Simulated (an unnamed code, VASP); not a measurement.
**Cross-check of InSe between VASP and the unnamed code**

Aim: how closely do two programs agree when they are given the same cell, functional and k mesh? The structure shown is the end of the unnamed-code relaxation below.

Program: the unnamed code. Level of theory: plane waves, with VASP 6.6.1 beside it; PBEsol with D3(BJ). Results are calculated unless marked as measured.

## Step 1: Set-up

It takes space group R3m (No. 160, trigonal). Conventional cell: a = 3.996 Å, b = 3.996 Å, c = 24.711 Å, α = 90.00°, β = 90.00°, γ = 120.00°. Se has 3 In at 2.64 Å nearest. Nearest to Se lie 3 In at 2.64 Å. Nearest to In lie 3 Se at 2.64 Å and 1 In at 2.77 Å. Nearest to In lie 3 Se at 2.64 Å and 1 In at 2.77 Å. Farther neighbours and most contacts between anions are not listed.

Coordinates:

```cif
data_structure
_symmetry_space_group_name_H-M 'R3m:H'
_symmetry_Int_Tables_number 160
_cell_length_a 3.9957
_cell_length_b 3.9957
_cell_length_c 24.7113
_cell_angle_alpha 90.000
_cell_angle_beta 90.000
_cell_angle_gamma 120.000
_cell_volume 341.68
loop_
_atom_site_label
_atom_site_type_symbol
_atom_site_symmetry_multiplicity
_atom_site_Wyckoff_symbol
_atom_site_fract_x
_atom_site_fract_y
_atom_site_fract_z
_atom_site_occupancy
Se1 Se 3 a 0.33333 0.66667 0.28122 1
Se2 Se 3 a 0.66667 0.33333 0.16343 1
In1 In 3 a 0.66667 0.33333 0.33299 1
In2 In 3 a 0.00000 0.00000 0.11170 1
```

## Step 2: unnamed code: relaxation, PBEsol with D3(BJ)

The unnamed code runs on its PAW soft_1 files.

This run makes the geometry at which the two programs are then compared.

input.yaml reads:

```yaml
crystal:
  lattice:
    - [2.0027887661, 1.1563106331, 8.1966465744]
    - [-2.0027887661, 1.1563106331, 8.1966465744]
    - [0.0, -2.3126212666, 8.1966465743]
  atoms:
    - { symbol: Se, position: [0.3866836328, 0.3866836328, 0.3866836328] }
    - { symbol: Se, position: [0.1686824748, 0.1686824748, 0.1686824748] }
    - { symbol: In, position: [1.0007938956, 0.0007938956, 0.0007938956] }
    - { symbol: In, position: [0.8878399968, 0.8878399968, 0.8878399968] }
kpoints:
  mp_grid: { grid: [12, 12, 12] }
hamiltonian:
  xc: pbesol
  dispersion: d3bj
  pseudopotentials: { kind: paw, paw: { folder: soft_1 }, xc_functional: pbe }
scf:
  occupations: { method: gaussian, width: 0.02 }
output:
  forces: true
  stress: true
  eigenvalues: true
relax:
  adjacent_minimum: "off"
  f_tol: 0.001
  max_steps: 60
  cell: { stress_tol: 0.01, fix: [volume] }
```

Launch:

```
$ dft run input.yaml --threads 8 --pin off --max-ram 16384MiB --backend cpu --events-out ev --progress --plain --runs-dir out
```

Numbers of over 12 decimals in the logs are rounded to 6 here.

Log:

```text
basis.fft_grid_basis auto: the FFT boxes are laid along the combinations [[1, 0, -1], [0, 1, -1], [0, 0, 1]] of the cell's own vectors, 4.006, 4.006 and 8.517 Å long. The dense box has 27×27×60 points. Along the cell's own vectors, as sized, it would have 60×60×60, 4.94 times as many. Of the 6 symmetry operations that the crystal satisfies within crystal.symmetry.tolerance (time reversal apart; of a slab, those that  [...]
Engine: dft, aarch64-unknown-linux-gnu
Pseudopotentials: kind: paw
Pseudopotential: Se, paw, valence charge 16, recommended cutoff 420 eV (normal), soft_1/Se.paw
Pseudopotential: In, paw, valence charge 13, recommended cutoff 420 eV (normal), soft_1/In.paw
Functional definition: PBEsol
  exchange = pbesol_x
  correlation = pbesol_c
Crystal: 4 atoms, lattice volume = 113.893 Å³
Basis set: ecut = 420 eV, 2253 PW (Γ), FFT grids on a1−a3, a2−a3, a3, exchange–correlation on 54×54×120 points (8 copies of the dense FFT grid, shifted against one another)
Bands: 35, of which v1, the nominal top of the filled ones, is band 29 counted from 1 (28 counted from 0)
Symmetry: 6 space group operations
Space group: R3m (ITA 160), of the structure as read, at distance tolerance 4.8e-5 Å
k-points: 189 of 1728 (time reversal used)
Non-local potential: Se, projectors of the file, l = 0: 2, l = 1: 2, l = 2: 3, l = 3: 1
Non-local potential: In, projectors of the file, l = 0: 2, l = 1: 2, l = 2: 2, l = 3: 1
PAW form: soft (Blöchl's): semilocal exchange-correlation on the pseudo side does not see the compensation charge
PAW frozen core: Se, regenerated for the run's functional, and the local potential with it (the file was generated under x = pbe(κ = 0.804, μ = 0.219515), c = pbe(β = 0.066725))
PAW frozen core: In, regenerated for the run's functional, and the local potential with it (the file was generated under x = pbe(κ = 0.804, μ = 0.219515), c = pbe(β = 0.066725))
PAW one-centre angular grid: Se, 590 points (default); XC on 64 Gauss nodes
PAW one-centre angular grid: In, 590 points (default); XC on 64 Gauss nodes
Initial density: superposition of atomic densities (chi_scale 0.1, normalization cell, long waves kept (reshape's long-wave potential 0.65 eV rms))
Initial wavefunctions: pseudopotential atomic-orbital guess
Functional: x = pbesol(κ = 0.804, μ = 0.123457), c = pbesol(β = 0.046)
SCF iter   1: F=—  HF=-21905.263087 eV  |F-HF|=—  |Δ(HF+E_count)|=         —  Δρ=5.09e-2  dr2=1.57e1  ethr=3.10e-3  ⟨swp⟩=7.0  Hψ=28791  notcnv=0
preconditioner: auto → Resta (q_TF=auto, 2.438 Å⁻¹)  ε∞=3.2  [insulator: Δε(μ)=0.088 eV  Ē_g=14.506 eV  σ=0.020 eV  W_gap=1.00  n_scr=30 (ndim 8)  ℏωp=21.4 eV  f_vac=0.019  D(μ)=0.00/eV (n_scr^D=0)  ε∞_Penn≈3.2]
SCF iter   2: F=—  HF=-21902.663699 eV  |F-HF|=—  |Δ(HF+E_count)|=    2.60e0  Δρ=1.96e-2  dr2=4.83e-1  ethr=3.10e-3  ⟨swp⟩=4.7  Hψ=14530  notcnv=0  defer=215
SCF iter   3: F=—  HF=-21902.517861 eV  |F-HF|=—  |Δ(HF+E_count)|=   1.46e-1  Δρ=1.13e-2  dr2=1.11e-1  ethr=8.33e-4  ⟨swp⟩=2.5  Hψ=14088  notcnv=0  defer=216
SCF iter   4: F=—  HF=-21902.482877 eV  |F-HF|=—  |Δ(HF+E_count)|=   3.50e-2  Δρ=1.54e-3  dr2=5.84e-3  ethr=1.92e-4  ⟨swp⟩=2.9  Hψ=12747  notcnv=0  defer=216
SCF iter   5: F=—  HF=-21902.480352 eV  |F-HF|=—  |Δ(HF+E_count)|=   2.52e-3  Δρ=7.89e-4  dr2=9.49e-4  ethr=1.01e-5  ⟨swp⟩=2.0  Hψ=12798  notcnv=0  defer=216
SCF iter   6: F=—  HF=-21902.480840 eV  |F-HF|=—  |Δ(HF+E_count)|=   4.88e-4  Δρ=1.88e-4  dr2=1.51e-4  ethr=1.64e-6  ⟨swp⟩=2.0  Hψ=8525  notcnv=0  defer=216
SCF iter   7: F=—  HF=-21902.480858 eV  |F-HF|=—  |Δ(HF+E_count)|=   1.85e-5  Δρ=5.51e-5  dr2=1.12e-5  ethr=2.60e-7  ⟨swp⟩=2.0  Hψ=7506  notcnv=0  defer=216
SCF iter   8: F=—  HF=-21902.480862 eV  |F-HF|=—  |Δ(HF+E_count)|=   3.62e-6  Δρ=1.84e-5  dr2=5.64e-7  ethr=1.93e-8  ⟨swp⟩=2.0  Hψ=9917  notcnv=0  defer=216
SCF iter   9: F=—  HF=-21902.480862 eV  |F-HF|=—  |Δ(HF+E_count)|=   1.98e-7  Δρ=6.47e-6  dr2=1.50e-7  ethr=1.72e-10  ⟨swp⟩=12.0  Hψ=34337  notcnv=0
SCF iter  10: F=-21902.480862 eV  HF=-21902.480862 eV  |F-HF|=7.43e-9  |Δ(HF+E_count)|=   5.26e-9  Δρ=2.58e-6  dr2=1.23e-8  ethr=1.72e-10  ⟨swp⟩=4.2  Hψ=23970  notcnv=0
SCF 1 converged in 10 iterations: F = -21902.480862 eV  dr2 = 1.23e-8
  greatest PAW one-centre occupation: 1.000 electrons in one spin orbital (limit 2), on the Se atom at site 1 (counted from 0), in its partial waves of l = 2
[...]
SCF 3 converged in 12 iterations: F = -21902.484252 eV  dr2 = 3.07e-13
relax step   3: F+E_penalty+E_count = -21902.48425246 eV  Δ(F+E_penalty+E_count) = -3.390e-3 eV  max|allowed force component| = 7.384e-3 eV/Å  Δτ_max = 0.0284 Å  P = -1.148 GPa  Ω = 113.893 Å³  energy of the carried Pulay correction = -5.505e-18 eV  fix = [volume]  reactions: volume -1.148 GPa  (12 SCF iters, accepted)
[...]
relax step   4: F+E_penalty+E_count = -21902.48429898 eV  Δ(F+E_penalty+E_count) = -4.651e-5 eV  max|allowed force component| = 1.433e-3 eV/Å  Δτ_max = 0.0017 Å  P = -1.124 GPa  Ω = 113.893 Å³  energy of the carried Pulay correction = +3.670e-18 eV  fix = [volume]  reactions: volume -1.124 GPa  (4 SCF iters, dr2 threshold 1.13e-8 eV, accepted)
[...]
relax step   5: F+E_penalty+E_count = -21902.48430545 eV  Δ(F+E_penalty+E_count) = -6.477e-6 eV  max|allowed force component| = 1.018e-4 eV/Å  Δτ_max = 0.0004 Å  P = -1.122 GPa  Ω = 113.893 Å³  energy of the carried Pulay correction = -1.835e-18 eV  fix = [volume]  reactions: volume -1.122 GPa  (5 SCF iters, dr2 threshold 1.58e-9 eV, accepted)
[...]
relax step   6: F+E_penalty+E_count = -21902.48430643 eV  Δ(F+E_penalty+E_count) = -9.745e-7 eV  max|allowed force component| = 1.038e-4 eV/Å  Δτ_max = 0.0000 Å  P = -1.122 GPa  Ω = 113.893 Å³  fix = [volume]  reactions: volume -1.122 GPa  stress off target by 2.12e-3 GPa on what of the cell is left free  SCF on the basis re-selected at this cell (its energy is not comparable with the rows above)  (8 SCF iters)
basis re-selected at this cell: Δ(F+E_penalty+E_count) = -9.745e-7 eV, ΔP = +0.000 GPa vs the last step (what re-selecting the basis moved, of the pressure what is left beyond the Pulay correction that the steps carried, after the strain that the cell walked since its last selection, with what the two solves' SCF thresholds leave and, on support functions, any second-order correction that the steps lacked; it is no m [...]
SCF converged after 8 iterations
Free energy (F): -21902.484306 eV
Harris-Foulkes:  -21902.484306 eV  (|F-HF|=3.64e-12)
Internal energy: -21902.484306 eV  (E = F + TS)
E sigma→0 (E₀):  -21902.484306 eV
Fermi energy:    7.545024 eV
--- Per-component energies (eV) ---
  E_band       = -910.891094
  E_kinetic    = 659.128904
  E_local      = -8121.857213  (includes V_loc(G=0)·N_el)
  E_nonlocal   = -48.253660
  E_hartree    = 3946.586972
  E_xc         = -452.117050
  E_vxc        = -359.382149  (∫ρ·V_xc dr)
  E_paw        = -12448.943884  (= ΣΔE_a)
  E_vpaw       = -933.700477  (= ΣTr[D̂ρ^β])
  E_aug_tail   = -0.000458  (compensation charges beyond the density's cutoff)
  E_ewald      = -5438.327537
  E_disp       = -1.189092  (pairwise vdW)
  E_core_change = 2.488711  (= ΣΔE_core)
  E_smearing   = -0.000000  (= −TS)
  E_closure    = -0.000000  (closes the sum)
  Σ components = -21902.484306   (vs F -21902.484306, Δ=0.00e0)
--- Forces (eV/Å), atoms counted from 1 ---
  atom   1  Se     0.00000000     0.00000000    -0.00010382
  atom   2  Se     0.00000000    -0.00000000     0.00009297
  atom   3  In    -0.00000000     0.00000000    -0.00004854
  atom   4  In     0.00000000    -0.00000000     0.00005941
  max |Σ_I F_I| component: 2.19e-8 eV/Å
--- Stress (GPa, compression-positive) ---
       -1.122718       0.000000       0.000000
        0.000000      -1.122718      -0.000000
        0.000000      -0.000000      -1.119535
  P = ⅓ Tr σ = -1.1217 GPa (-11.217 kbar)
--- Band table (eV; the first three rows and the last of 189) ---
  k-point 0: bands = [... 25 lower, 6.0032, 6.0032, 6.1547, 6.1547, 9.1349, 9.3853, 11.6632, 11.6632, ... 2 higher]
  k-point 1: bands = [... 25 lower, 5.8292, 5.9055, 6.0809, 6.1527, 9.2996, 9.7813, 11.2389, 11.7341, ... 2 higher]
  k-point 2: bands = [... 25 lower, 5.5521, 5.6707, 5.8778, 6.2559, 9.4959, 10.0080, 11.0100, 11.8206, ... 2 higher]
  k-point 188: bands = [... 25 lower, 5.9302, 6.2373, 6.2373, 7.3974, 7.6926, 9.4612, 11.5560, 11.5560, ... 2 higher]
--- Relaxed structure (5 steps of the walk, 4 accepted, 1 SCFs on fresh bases) ---
  F+E_penalty+E_count = -21902.48430643 eV   max|allowed force component| = 1.038e-4 eV/Å   (the final SCF, on the basis selected at the relaxed cell)
  cell:  # Å, volume = 113.8930 Å³
    - [1.997866, 1.153469, 8.237088]
    - [-1.997866, 1.153469, 8.237088]
    - [0, -2.306937, 8.237088]
  atoms:
    - { symbol: Se, position: [0.385450, 0.385450, 0.385450] }
    - { symbol: Se, position: [0.169900, 0.169900, 0.169900] }
    - { symbol: In, position: [1.000347, 0.000346654, 0.000346654] }
    - { symbol: In, position: [0.888303, 0.888303, 0.888303] }
```

Elapsed: 1.8 min, on 8 threads of Arm Neoverse N1, shared host; peak memory 0.92 GiB.

## Step 3: VASP: single point, PBEsol with D3(BJ)

The same cell, functional, mesh and smearing now go to VASP, with its own data sets.

Lines of VASP's logs that name or quote its potential files are left out.

INCAR reads:

```
SYSTEM = InSe
PREC = Accurate
ENCUT = 500
EDIFF = 1E-06
NELM = 120
ISMEAR = 0
SIGMA = 0.02
LREAL = .FALSE.
ALGO = Normal
GGA = PS
IVDW = 12
NBANDS = 25
LORBIT = 11
LWAVE = .FALSE.
LCHARG = .FALSE.
ISIF = 2
LASPH = .TRUE.
GGA_COMPAT = .FALSE.
EFERMI = MIDGAP
KPAR = 2
```

POSCAR reads:

```
InSe
1.0
    1.9978662176      1.1534685984      8.2370878182
   -1.9978662176      1.1534685984      8.2370878182
    0.0000000000     -2.3069371973      8.2370878181
Se In
2 2
Direct
    0.3854503997      0.3854503997      0.3854503997
    0.1698999670      0.1698999670      0.1698999670
    0.0003466543      0.0003466543      0.0003466543
    0.8883029790      0.8883029790      0.8883029790
```

KPOINTS reads:

```
Automatic mesh
0
Gamma
12 12 12
0 0 0
```

PAW data sets: Se and In_d (PBE family, release 64).

Launch:

```
$ mpirun -np 2 vasp_std
```

Log:

```text
[banner, memory and clock lines left out]
running    2 mpi-ranks, on    1 nodes
 distrk:  each k-point on    1 cores,    2 groups
 distr:  one band on    1 cores,    1 groups

 POSCAR found type information on POSCAR SeIn
 POSCAR found :  2 types and       4 ions
|                                                                             |
|               ----> ADVICE to this user running VASP <----                  |
|                                                                             |
|     You enforced a specific xc type in the INCAR file but a different       |
|     [... a line on the potential file left out ...]
|     I HOPE YOU KNOW WHAT YOU ARE DOING!                                     |
|                                                                             |

 LDA part: xc-table for (Slater+PW92), standard interpolation
 POSCAR, INCAR and KPOINTS ok, starting setup
 FFT: planning ... GRIDC
 FFT: planning ... GRID_SOFT
 FFT: planning ... GRID
 WAVECAR not read
 entering main loop
       N       E                     dE             d eps       ncg     rms          rms(c)
DAV:   1     0.327985012852E+03    0.32799E+03   -0.17090E+04  9450   0.164E+03
DAV:   2     0.210931998329E+02   -0.30689E+03   -0.30027E+03  9704   0.395E+02
DAV:   3    -0.145538467369E+02   -0.35647E+02   -0.34951E+02 12310   0.147E+02
DAV:   4    -0.159890291031E+02   -0.14352E+01   -0.14321E+01 10775   0.315E+01
DAV:   5    -0.160528844921E+02   -0.63855E-01   -0.63848E-01 15376   0.621E+00    0.658E+00
DAV:   6    -0.156265655357E+02    0.42632E+00   -0.93339E-01 12846   0.168E+01    0.399E+00
DAV:   7    -0.155953069610E+02    0.31259E-01   -0.33805E-01 13349   0.468E+00    0.113E+00
DAV:   8    -0.155918046593E+02    0.35023E-02   -0.30097E-02 14232   0.200E+00    0.570E-01
DAV:   9    -0.155918362627E+02   -0.31603E-04   -0.47713E-03 11530   0.495E-01    0.141E-01
DAV:  10    -0.155918465826E+02   -0.10320E-04   -0.31547E-04 13298   0.140E-01    0.709E-02
DAV:  11    -0.155919002076E+02   -0.53625E-04   -0.11884E-04 11551   0.105E-01    0.206E-02
DAV:  12    -0.155918954882E+02    0.47193E-05   -0.15991E-05 14767   0.512E-02    0.125E-02
DAV:  13    -0.155918973085E+02   -0.18203E-05   -0.32933E-06  8761   0.112E-02    0.673E-03
DAV:  14    -0.155918976959E+02   -0.38734E-06   -0.13709E-06  7678   0.166E-02
   1 F= -.16780636E+02 E0= -.16780636E+02  d E =-.180482E-26
```

Hardware: 2 MPI ranks of Intel Xeon Platinum 8259CL at 2.50GHz (Skylake/Cascade Lake), shared host.

OUTCAR, selected parts (step 3):

```text
ion  position               nearest neighbor table
   1  0.385  0.385  0.385-   3 2.64   3 2.64   3 2.64
   2  0.170  0.170  0.170-   4 2.64   4 2.64   4 2.64
   3  0.000  0.000  0.000-   1 2.64   1 2.64   1 2.64   4 2.77
   4  0.888  0.888  0.888-   2 2.64   2 2.64   2 2.64   3 2.77

  LATTYP: Found a trigonal (rhomboedric) cell.
 ALAT       =     8.5540385173
 COS(alpha) =     0.8909010931

 Subroutine GETGRP returns: Found  6 space group operations
 (whereof  6 operations were pure point group operations)

The static configuration has the point symmetry C_3v.

 Found    189 irreducible k-points:

   k-points           NKPTS =    189   k-points in BZ     NKDIM =    189   number of bands    NBANDS=     25

   dimension x,y,z NGX =    64 NGY =   64 NGZ =   64
   dimension x,y,z NGXF=   128 NGYF=  128 NGZF=  128

   ENCUT  =  500.0 eV  36.75 Ry    6.06 a.u.  15.60 15.60 15.60*2*pi/ulx,y,z

   NELECT =      38.0000    total number of electrons

 k-points in reciprocal lattice and weights: Automatic mesh
   0.00000000  0.00000000  0.00000000       0.001
   0.08333333  0.00000000  0.00000000       0.003
   0.16666667 -0.00000000 -0.00000000       0.003
   0.25000000  0.00000000  0.00000000       0.003
   0.33333333 -0.00000000 -0.00000000       0.003
   0.41666667 -0.00000000  0.00000000       0.003
   0.50000000  0.00000000  0.00000000       0.002
   0.08333333  0.08333333  0.00000000       0.003
   0.16666667  0.08333333  0.00000000       0.007
[...]
-0.41666667  0.50000000  0.41666667       0.003
   0.50000000  0.50000000  0.50000000       0.001

 average (electrostatic) potential at core
       1 -53.8147       2 -53.8150       3 -96.7787       4 -96.7772

 E-fermi :   4.4272

 k-point     1 :       0.0000    0.0000    0.0000
  band No.  band energies     occupation
    ...
     15       2.5787      2.00000
     16       2.8833      2.00000
     17       2.8833      2.00000
     18       3.0344      2.00000
     19       3.0344      2.00000
     20       6.0084      0.00000
     21       6.2606      0.00000
     22       8.5401      0.00000
     23       8.5401      0.00000
     24       9.3274      0.00000
    ...

 k-point     2 :       0.0833    0.0000    0.0000
  band No.  band energies     occupation
    ...
     15       2.2372      2.00000
     16       2.7091      2.00000
     17       2.7854      2.00000
     18       2.9603      2.00000
     19       3.0345      2.00000
     20       6.1752      0.00000
     21       6.6571      0.00000
     22       8.1172      0.00000
     23       8.6119      0.00000
     24       9.2400      0.00000
    ...

 k-point     3 :       0.1667   -0.0000   -0.0000
  band No.  band energies     occupation
    ...
     15       1.4261      2.00000
     16       2.4326      2.00000
     17       2.5500      2.00000
     18       2.7568      2.00000
     19       3.1394      2.00000
     20       6.3745      0.00000
     21       6.8852      0.00000
     22       7.8892      0.00000
     23       8.6948      0.00000
     24       8.7722      0.00000
    ...

 Edisp (eV)   -1.18874

  Total      -0.74939    -0.74939    -0.76230     0.00000    -0.00000     0.00000
  in kB     -10.54192   -10.54192   -10.72358     0.00000    -0.00000     0.00000
  external pressure =      -10.60 kB  Pullay stress =        0.00 kB

  energy-cutoff  :      500.00
  volume of cell :      113.89
      direct lattice vectors                 reciprocal lattice vectors
     1.997866218  1.153468598  8.237087818     0.250267008  0.144491724  0.040467376
    -1.997866218  1.153468598  8.237087818    -0.250267008  0.144491724  0.040467376
     0.000000000 -2.306937197  8.237087818     0.000000000 -0.288983448  0.040467376

 POSITION                                       TOTAL-FORCE (eV/Angst)
 -----------------------------------------------------------------------------------
      0.00000     -0.00000      9.52497         0.000000     -0.000000      0.018926
      0.00000     -0.00000      4.19844         0.000000      0.000000     -0.019208
      0.00000     -0.00000      0.00857         0.000000      0.000000     -0.019539
      0.00000     -0.00000     21.95109         0.000000     -0.000000      0.019821
 -----------------------------------------------------------------------------------
    total drift:                                0.000000      0.000000      0.000536

  FREE ENERGIE OF THE ION-ELECTRON SYSTEM (eV)
  ---------------------------------------------------
  free  energy   TOTEN  =       -16.7806360214 eV

  energy  without entropy=      -16.7806360214  energy(sigma->0) =      -16.78063602

 total charge
# of ion       s       p       d       tot
------------------------------------------
    1        1.476   2.324   0.024   3.825
    2        1.476   2.325   0.025   3.825
    3        0.859   0.682   9.886  11.427
    4        0.859   0.684   9.886  11.429
--------------------------------------------------
tot          4.670   6.014  19.820  30.505

[... 3 further parts left out ...]
```

The run ends at a pressure of -1.06 GPa, with forces up to 0.020 eV/Å.

## Step 4: Comparison

Known differences besides the potentials themselves: the data sets hold 58 valence electrons in the unnamed code (on its PAW soft_1 files) and 38 in VASP; the cutoff is 420 eV in the unnamed code and 500 eV in VASP; the unnamed code makes its cores anew for this functional, VASP keeps those of its PBE data sets; the unnamed code's pressure holds a Pulay correction, VASP's none. Total energies have different zeros and are not compared.

The two programs side by side:

| quantity | unnamed code | VASP | difference |
| --- | --- | --- | --- |
| pressure (GPa) | -1.12 | -1.06 | -0.06 |
| gap on the k mesh (eV) | 0.295 | 0.284 | +0.011 |

The largest component of a force difference here is 20 meV/Å. A gap on the mesh is an upper bound, since the band edges may lie between its points.

## Step 5: Summary of results

* difference in gap on the k mesh (single point, PBEsol with D3(BJ)): 0.011 eV
* r.m.s. force difference (single point, PBEsol with D3(BJ)): 11 meV/Å

What this shows: The r.m.s. force difference is 11 meV/Å (single point, PBEsol with D3(BJ)), within the 12 meV/Å picked in this series as the mark of a large difference. The data sets hold unlike numbers of valence electrons (58 in the unnamed code and 38 in VASP), so part of the differences may come from the potentials. Such differences can come from data sets, numerical settings and the points named under the comparisons, not from the functional's error against experiment.

[Lines on the potential files, build, host, timing and source positions are cut from VASP's logs without a mark.]

[Logs are printed without paths, hosts, clocks, repeated set-up lines and the standing remarks that a program may print on its own settings, such as how far it seeks lower states.]

[Hosts, paths, dates, database ids (printed as entryN), source tags and the programs' standing remarks are cut or masked in the printed files.]

[VASP runs that did not converge can be left out without a line of their own.]
